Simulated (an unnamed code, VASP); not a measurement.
**Li2Pt: VASP beside the unnamed code**

```xyz
3
Lattice="4.2137 0.0000 0.0000 -2.1069 3.6492 0.0000 0.0000 0.0000 2.6786" Properties=species:S:1:pos:R:3 pbc="T T T"
Li    0.0000    2.4328    1.3393
Li    2.1069    1.2164    1.3393
Pt    0.0000    0.0000    0.0000
```

Change from the starting cell: volume scaled by 1.02, crystal datasets.

Alike in both runs: task electric field gradients; functional LDA; k mesh 9 × 9 × 12; occupations fermi-dirac, width 0.03 eV; no spin polarisation.

|  | VASP | unnamed code |
| --- | --- | --- |
| version | VASP 6.6.1 | unnamed code |
| potentials or method | VASP PAW LDA potentials, release 64 (Li_sv, Pt), cutoff 520 eV | all-electron PAW with datasets made for the crystal, scalar-relativistic |

```tsv
	VASP	unnamed code	unnamed code less VASP
Vzz of the field gradient on the site that differs most (V/Å²)	-297.4	-229.9	+67.46
```

The unnamed code ran all-electron here, so the differences hold the error of VASP's frozen core and of both bases. The unnamed code warned: «gradients_without_spin_orbit».

 The runs have no spin-orbit coupling, so splittings on Pt are missing.

Cost of the runs:

- unnamed code: 13 s of wall time on 1 thread of an Arm Neoverse V1, started by `dft run input.yaml --threads 1 --pin off --max-ram 4096MiB --backend cpu --events-out ev --progress --plain --runs-dir out`.

Each time is that of a single run on a host shared with other jobs, which can slow it. A run may also have computed things that aren't shown. The unnamed code was a development build.
